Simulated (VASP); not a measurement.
# HfOs (Pm-3m) in VASP: further runs

Runs on HfOs. Level: PBEsol. Tasks: single point.

Program: VASP 6.6.1. These are calculated values, not measurements. Logs are shortened: lines on timing, memory, paths and dates and some standing lists are left out, and cuts for length are marked.

## 1. The cell of the first run

It takes space group Pm-3m (No. 221, cubic). The conventional cell has a = 3.165 Å, b = 3.165 Å, c = 3.165 Å, α = 90.00°, β = 90.00°, γ = 90.00°. Hf (site symmetry m-3m) has 8 Os at 2.74 Å and 6 Hf at 3.16 Å within 3.6 Å. Os (site symmetry m-3m) has 8 Hf at 2.74 Å and 6 Os at 3.16 Å within 3.6 Å.

## 2. Single point, PBEsol

INCAR reads:

```
SYSTEM = HfOs
  ALGO = Normal
  EDIFF = 1E-6
  ENCUT = 600
  GGA = PS
  GGA_COMPAT = .False.
  ISIF = 2
  ISMEAR = -1
  LASPH = .True.
  LCHARG = .False.
  LREAL = .False.
  LWAVE = .False.
  NBANDS = 16
  NELM = 120
  PREC = Accurate
  SIGMA = 0.1
```

KPOINTS reads:

```
k-points
0
Gamma
  14 14 14
  0 0 0
```

POSCAR reads:

```
HfOs
1.0
    3.1646774972      0.0000000000      0.0000000000
    0.0000000000      3.1646774972      0.0000000000
    0.0000000000      0.0000000000      3.1646774972
Hf Os
1 1
Direct
    0.0000000000      0.0000000000      0.0000000000
    0.5000000000      0.5000000000      0.5000000000
```

Potentials or basis: VASP PAW PBE potentials, release 64 (Hf_pv, Os).

Command:

```console
cat potpaw_PBE.64/Hf_pv/POTCAR potpaw_PBE.64/Os/POTCAR > POTCAR
mpirun -np 1 vasp_std > vasp.out
```

OUTCAR:

```text
SYSTEM = HfOs
   EDIFF = 1E-6
   ENCUT = 600
   GGA = PS
   ISIF = 2
   ISMEAR = -1
   LASPH = .True.
   LREAL = .False.
   NELM = 120
   PREC = Accurate

 ion  position               nearest neighbor table
   1  0.000  0.000  0.000-   2 2.74   2 2.74   2 2.74   2 2.74   2 2.74   2 2.74   2 2.74   2 2.74

   2  0.500  0.500  0.500-   1 2.74   1 2.74   1 2.74   1 2.74   1 2.74   1 2.74   1 2.74   1 2.74

  LATTYP: Found a simple cubic cell.
 ALAT       =     3.1646774972

  Lattice vectors:

 A1 = (   3.1646774972,   0.0000000000,   0.0000000000)
 A2 = (   0.0000000000,   3.1646774972,   0.0000000000)
 A3 = (   0.0000000000,   0.0000000000,   3.1646774972)

Analysis of symmetry for initial positions (statically):
=====================================================================
 Subroutine PRICEL returns:
 Original cell was already a primitive cell.

 Routine SETGRP: Setting up the symmetry group for a
 simple cubic supercell.

 Subroutine GETGRP returns: Found 48 space group operations
 (whereof 48 operations were pure point group operations)
 out of a pool of 48 trial point group operations.

The static configuration has the point symmetry O_h .

Analysis of symmetry for dynamics (positions and initial velocities):
=====================================================================
 Subroutine PRICEL returns:
 Original cell was already a primitive cell.

 Routine SETGRP: Setting up the symmetry group for a
 simple cubic supercell.

 Subroutine GETGRP returns: Found 48 space group operations
 (whereof 48 operations were pure point group operations)
 out of a pool of 48 trial point group operations.

The dynamic configuration has the point symmetry O_h .

 Subroutine INISYM returns: Found 48 space group operations
 (whereof 48 operations are pure point group operations),
 and found     1 'primitive' translations

----------------------------------------------------------------------------------------

                                     Primitive cell

  volume of cell :      31.6948

  direct lattice vectors                    reciprocal lattice vectors
     3.164677497  0.000000000  0.000000000     0.315987964  0.000000000  0.000000000
     0.000000000  3.164677497  0.000000000     0.000000000  0.315987964  0.000000000
     0.000000000  0.000000000  3.164677497     0.000000000  0.000000000  0.315987964

  length of vectors
     3.164677497  3.164677497  3.164677497     0.315987964  0.315987964  0.315987964

  position of ions in fractional coordinates (direct lattice)
     0.000000000  0.000000000  0.000000000
     0.500000000  0.500000000  0.500000000

  ion indices of the primitive-cell ions
   primitive index   ion index
                 1           1
                 2           2

----------------------------------------------------------------------------------------

 KPOINTS: k-points

Automatic generation of k-mesh.
 Grid dimensions read from file:
 generate k-points for:   14   14   14

 Generating k-lattice:

  Cartesian coordinates                     Fractional coordinates (reciprocal lattice)
     0.022570569  0.000000000  0.000000000     0.071428571  0.000000000  0.000000000
     0.000000000  0.022570569  0.000000000     0.000000000  0.071428571  0.000000000
     0.000000000  0.000000000  0.022570569     0.000000000  0.000000000  0.071428571

  Length of vectors
     0.022570569  0.022570569  0.022570569

  Shift w.r.t. Gamma in fractional coordinates (k-lattice)
     0.000000000  0.000000000  0.000000000

 Subroutine IBZKPT returns following result:
 ===========================================

 Found    120 irreducible k-points:

 Following reciprocal coordinates:
            Coordinates               Weight
  0.000000  0.000000  0.000000      1.000000
  0.071429  0.000000  0.000000      6.000000
  0.142857  0.000000  0.000000      6.000000
  0.214286  0.000000  0.000000      6.000000
  0.285714  0.000000  0.000000      6.000000
  0.357143  0.000000  0.000000      6.000000
[... 16 lines left out ...]
  0.285714  0.214286  0.000000     24.000000
  0.357143  0.214286  0.000000     24.000000
 [... further k-points ...]
   k-points           NKPTS =    120   k-points in BZ     NKDIM =    120   number of bands    NBANDS=     16
   number of dos      NEDOS =    301   number of ions     NIONS =      2
   total plane-waves  NPLWV =  21952
   dimension x,y,z NGX =    28 NGY =   28 NGZ =   28
   dimension x,y,z NGXF=    56 NGYF=   56 NGZF=   56
   ions per type =               1   1
   NGX,Y,Z   is equivalent  to a cutoff of  14.71, 14.71, 14.71 a.u.
   NGXF,Y,Z  is equivalent  to a cutoff of  29.42, 29.42, 29.42 a.u.
 SYSTEM =  HfOs
   PREC   = accura    normal or accurate (medium, high low for compatibility)
   ISTART =      0    job   : 0-new  1-cont  2-samecut
   ICHARG =      2    charge: 1-file 2-atom 10-const
   ISPIN  =      1    spin polarized calculation?
   LNONCOLLINEAR =      F non collinear calculations
   LSORBIT =      F    spin-orbit coupling
   LASPH  =      T    aspherical Exc in radial PAW
   ENCUT  =  600.0 eV  44.10 Ry    6.64 a.u.   6.32  6.32  6.32*2*pi/ulx,y,z
   NELM   =    120;   NELMIN=  2; NELMDL= -5     # of ELM steps
   EDIFF  = 0.1E-05   stopping-criterion for ELM
   LREAL  =      F    real-space projection
   EDIFFG = 0.1E-04   stopping-criterion for IOM
   NSW    =      0    number of steps for IOM
   IBRION =     -1    ionic relax: 0-MD 1-quasi-New 2-CG
   NFREE  =      0    steps in history (QN), initial steepest desc. (CG)
   ISIF   =      2    stress and relaxation
   ISYM   =      2    0-nonsym 1-usesym 2-fastsym
   POTIM  = 0.5000    time-step for ionic-motion
   TEBEG  =    0.0;   TEEND  =   0.0 temperature during run
   PSTRESS=    0.0 pullay stress
   NELECT =      18.0000    total number of electrons
   NUPDOWN=      -1.0000    fix difference up-down
   EMIN   =  10.00;   EMAX   =-10.00  energy-range for DOS
   EFERMI =   0.00;   METHOD = LEGACY
   ISMEAR =    -1;   SIGMA  =   0.10  broadening in eV -4-tet -1-fermi 0-gaus
   EFERMI_NEDOS =   21; number of points for ismear=-14 and -15
   IALGO  =     38    algorithm
   IMIX   =      4    mixing-type and parameters
     AMIX     =   0.40;   BMIX     =  1.00
     AMIX_MAG =   1.60;   BMIX_MAG =  1.00
  volume/ion in A,a.u.               =      15.85       106.94
  Fermi-wavevector in a.u.,A,eV,Ry     =   1.355719  2.561937 25.007138  1.837973
  Thomas-Fermi vector in A             =   2.482782
   LORBIT       =      0    0 simple, 1 ext, 2 COOP (PROOUT), +10 PAW based schemes
   GGA     = PS    functional components
   LHFCALC =     F    Hartree Fock is set to
   AEXX    =    0.0000 exact exchange contribution
   IVDW    =     0    specifies the selected vdW correction
   LEPSILON=     F    determine dielectric tensor
   LRPA    =     F    only Hartree local field effects (RPA)
 non-spin polarized calculation
  energy-cutoff  :      600.00
  volume of cell :       31.69
 maximum number of plane-waves:      1078
 NGX is ok and might be reduce to    28
   NGX = 13   NGY = 13   NGZ = 13

 number of electron      17.9999999 magnetization

 Free energy of the ion-electron system (eV)
  ---------------------------------------------------
  ext. energy  EPLUGINS =         0.00000000
  ---------------------------------------------------
  free energy    TOTEN  =       -24.07834091 eV

  energy without entropy =      -24.06873282  energy(sigma->0) =      -24.07353687

 E-fermi :   7.6387     XC(G=0): -13.2420

 val. band max:        7.6193390184   @ k =   0.3571   0.0714   0.0000
 cond. band min:       7.7234644771   @ k =   0.5000   0.1429   0.0000
 fundamental gap:      0.1041254587
 Fermi energy:         7.6387250284

 k-point     1 :       0.0000    0.0000    0.0000
  band No.  band energies     occupation
      1     -22.4225      2.00000
      2     -22.4225      2.00000
      3     -22.4225      2.00000
      4      -1.7415      2.00000
      5       1.8028      2.00000
      6       1.8028      2.00000
[... 8 lines left out ...]
     15      16.3142      0.00000
     16      16.3142      0.00000

 k-point     2 :       0.0714    0.0000    0.0000
  band No.  band energies     occupation
      1     -22.4500      2.00000
      2     -22.4217      2.00000
      3     -22.4217      2.00000
      4      -1.6124      2.00000
      5       1.8613      2.00000
      6       1.9037      2.00000
[... 8 lines left out ...]
     15      15.8832      0.00000
     16      17.1839      0.00000

 k-point     3 :       0.1429    0.0000    0.0000
  band No.  band energies     occupation
      1     -22.5264      2.00000
      2     -22.4194      2.00000
      3     -22.4194      2.00000
      4      -1.2346      2.00000
      5       2.0347      2.00000
      6       2.1882      2.00000
[... 8 lines left out ...]
     15      14.9031      0.00000
     16      18.7269      0.00000

 k-point     4 :       0.2143    0.0000    0.0000
  band No.  band energies     occupation
      1     -22.6348      2.00000
      2     -22.4162      2.00000
      3     -22.4162      2.00000
      4      -0.6358      2.00000
      5       2.3158      2.00000
      6       2.5978      2.00000
[... 8 lines left out ...]
     15      13.9207      0.00000
     16      20.4415      0.00000

 k-point     5 :       0.2857    0.0000    0.0000
  band No.  band energies     occupation
      1     -22.7525      2.00000
      2     -22.4125      2.00000
      3     -22.4125      2.00000
      4       0.1389      2.00000
      5       2.6883      2.00000
      6       3.0260      2.00000
[... 8 lines left out ...]
     15      13.4661      0.00000
     16      20.9683      0.00000

 k-point     6 :       0.3571    0.0000    0.0000
  band No.  band energies     occupation
      1     -22.8564      2.00000
      2     -22.4092      2.00000
      3     -22.4092      2.00000
      4       1.0227      2.00000
      5       3.1163      2.00000
      6       3.3115      2.00000
[... 8 lines left out ...]
     15      13.6668      0.00000
     16      20.9677      0.00000

 k-point     7 :       0.4286    0.0000    0.0000
  band No.  band energies     occupation
      1     -22.9271      2.00000
      2     -22.4070      2.00000
      3     -22.4070      2.00000
      4       1.9085      2.00000
      5       3.2795      2.00000
      6       3.5131      2.00000
[... 8 lines left out ...]
     15      14.0956      0.00000
     16      20.9662      0.00000

 k-point     8 :       0.5000    0.0000    0.0000
  band No.  band energies     occupation
      1     -22.9521      2.00000
      2     -22.4062      2.00000
      3     -22.4062      2.00000
      4       2.4761      2.00000
      5       3.0218      2.00000
      6       3.6935      2.00000
[... 8 lines left out ...]
     15      14.3091      0.00000
     16      20.9658      0.00000

 k-point     9 :       0.0714    0.0714    0.0000
  band No.  band energies     occupation
      1     -22.4539      2.00000
      2     -22.4440      2.00000
      3     -22.4208      2.00000
      4      -1.4861      2.00000
      5       1.9383      2.00000
      6       1.9847      2.00000
[... 8 lines left out ...]
     15      16.2903      0.00000
     16      17.0954      0.00000
[... 172 lines left out ...]
 k-point    19 :       0.3571    0.1429    0.0000
  band No.  band energies     occupation
      1     -22.8382      2.00000
      2     -22.4955      2.00000
      3     -22.4000      2.00000
      4       1.1980      2.00000
      5       3.0408      2.00000
      6       3.6941      2.00000
[... 8 lines left out ...]
     15      14.1787      0.00000
     16      20.9093      0.00000

 k-point    20 :       0.4286    0.1429    0.0000
  band No.  band energies     occupation
      1     -22.9060      2.00000
      2     -22.4909      2.00000
      3     -22.3967      2.00000
      4       1.9289      2.00000
      5       3.0418      2.00000
      6       3.8548      2.00000
[... 8 lines left out ...]
     15      14.2840      0.00000
     16      20.9401      0.00000

 k-point    21 :       0.5000    0.1429    0.0000
  band No.  band energies     occupation
      1     -22.9300      2.00000
      2     -22.4893      2.00000
      3     -22.3955      2.00000
      4       2.3946      2.00000
      5       2.8232      2.00000
      6       3.9210      2.00000
[... 8 lines left out ...]
     15      14.4012      0.00000
     16      20.9403      0.00000

 k-point    22 :       0.2143    0.2143    0.0000
  band No.  band energies     occupation
      1     -22.6361      2.00000
      2     -22.5878      2.00000
      3     -22.4037      2.00000
      4       0.2160      2.00000
      5       2.6857      2.00000
      6       3.3687      2.00000
[... 8 lines left out ...]
     15      15.8277      0.00000
     16      18.3979      0.00000

 k-point    23 :       0.2857    0.2143    0.0000
  band No.  band energies     occupation
      1     -22.7255      2.00000
      2     -22.5944      2.00000
      3     -22.3966      2.00000
      4       0.7615      2.00000
      5       2.8100      2.00000
      6       3.8686      2.00000
[... 8 lines left out ...]
     15      15.2113      0.00000
     16      19.0978      0.00000

 k-point    24 :       0.3571    0.2143    0.0000
  band No.  band energies     occupation
      1     -22.8189      2.00000
      2     -22.5857      2.00000
      3     -22.3901      2.00000
      4       1.3278      2.00000
      5       2.8375      2.00000
      6       4.2391      2.00000
[... 8 lines left out ...]
     15      14.6181      0.00000
     16      19.9645      0.00000

 [... further k-points ...]

------------------------ aborting loop because EDIFF is reached ----------------------------------------

  FORCE on cell =-STRESS in cart. coord.  units (eV):
  Direction    XX          YY          ZZ          XY          YZ          ZX
  --------------------------------------------------------------------------------------
  -------------------------------------------------------------------------------------
  Total        2.8308565      2.8308565      2.8308565      0.0000000      0.0000000     -0.0000000
  in kB      143.1001421    143.1001421    143.1001421      0.0000000      0.0000000     -0.0000000
  external PRESSURE =     143.1001421 kB  Pullay stress =       0.0000000 kB

 VOLUME and BASIS-vectors are now :
 -----------------------------------------------------------------------------
  energy-cutoff  :      600.00
  volume of cell :       31.69
      direct lattice vectors                 reciprocal lattice vectors
     3.164677497  0.000000000  0.000000000     0.315987964  0.000000000  0.000000000
     0.000000000  3.164677497  0.000000000     0.000000000  0.315987964  0.000000000
     0.000000000  0.000000000  3.164677497     0.000000000  0.000000000  0.315987964

 POSITION                                       TOTAL-FORCE (eV/Angst)
 -----------------------------------------------------------------------------------
      0.00000      0.00000      0.00000         0.000000      0.000000      0.000000
      1.58234      1.58234      1.58234         0.000000      0.000000      0.000000
 -----------------------------------------------------------------------------------
    total drift:                               -0.000000      0.000000      0.000000

  FREE ENERGIE OF THE ION-ELECTRON SYSTEM (eV)
  ---------------------------------------------------
  free  energy   TOTEN  =       -24.0783409120 eV

  energy  without entropy=      -24.0687328204  energy(sigma->0) =      -24.07353687
```

Wall time 52 s (1 thread of Intel Xeon Platinum 8259CL at 2.50GHz (Skylake/Cascade Lake), shared host); peak memory 0.22 GiB.

What came out:

| Item | Value |
| --- | --- |
| Free energy | -24.0783 eV |
| Pressure | 14.3 GPa |
| Band gap on the k mesh | zero (bands 9 and 10 overlap by 1.60 eV) |

Caveat: the cell stands under pressure; the PAW data sets were made with another functional, which shifts forces and pressure a little; spin-orbit coupling is left out, which moves the levels of the heavy elements.

(Part 1 of 3 ends here.)

The gap in the log of VASP goes by the Fermi energy; the results here count the filled bands.